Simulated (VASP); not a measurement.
Wanted: the native input for a VASP 6.6.1 run.

```yaml
Task: single point
Functional: PBEsol
Potentials_or_basis: VASP PAW PBE potentials, release 64 (Rb_sv, Na_pv)
Cutoff: 520 eV
k_mesh: 4 × 4 × 4
Occupations: methfessel-paxton, width 0.02 eV
Spin: no spin polarisation
Dipole_correction: no
Further_INCAR_settings: ALGO = Normal; EDIFF = 1e-06; NBANDS = 25
```

The structure of Rb3Na lies in POSCAR:

```
Rb3Na
1.0
    6.5948316987      0.0000000000      0.0000000000
    0.0000000000      6.5948316987      0.0000000000
    0.0000000000      0.0000000000      6.5948316987
Rb Na
3 1
Direct
    0.0000000000      0.5000000000      0.5000000000
    0.5000000000      0.0000000000      0.5000000000
    0.5000000000      0.5000000000      0.0000000000
    0.0000000000      0.0000000000      0.0000000000
```

These files were run (other wordings do the same):

INCAR

```
SYSTEM = Rb3Na
PREC = Accurate
ENCUT = 520
EDIFF = 1E-6
ISMEAR = 1
SIGMA = 0.02
LREAL = .FALSE.
LASPH = .TRUE.
NELM = 60
ALGO = Normal
ISIF = 2
LWAVE = .FALSE.
LCHARG = .FALSE.
GGA = PS
NBANDS = 25
```

KPOINTS

```
Automatic mesh
0
G
  4 4 4
  0 0 0
```

Potentials or basis: VASP PAW PBE potentials, release 64 (Rb_sv, Na_pv).

Run with:

```bash
$ cat potpaw_PBE.64/Rb_sv/POTCAR potpaw_PBE.64/Na_pv/POTCAR > POTCAR
$ mpirun -np 1 vasp_std > vasp.out
```

Results of the run:

```json
{"Pressure": "0.0 GPa", "Band gap on the k mesh": "zero (band 17 reaches 0.54 eV, above the bottom of band 18 at -0.17 eV)"}
```

Caveat: the PAW data sets were made with another functional, which shifts forces and pressure a little.

It took 52 s on 1 thread of Intel(R) Xeon(R) Platinum 8375C CPU @ 2.90GHz (Ice Lake), with other jobs on the host, peak memory 0.33 GiB.
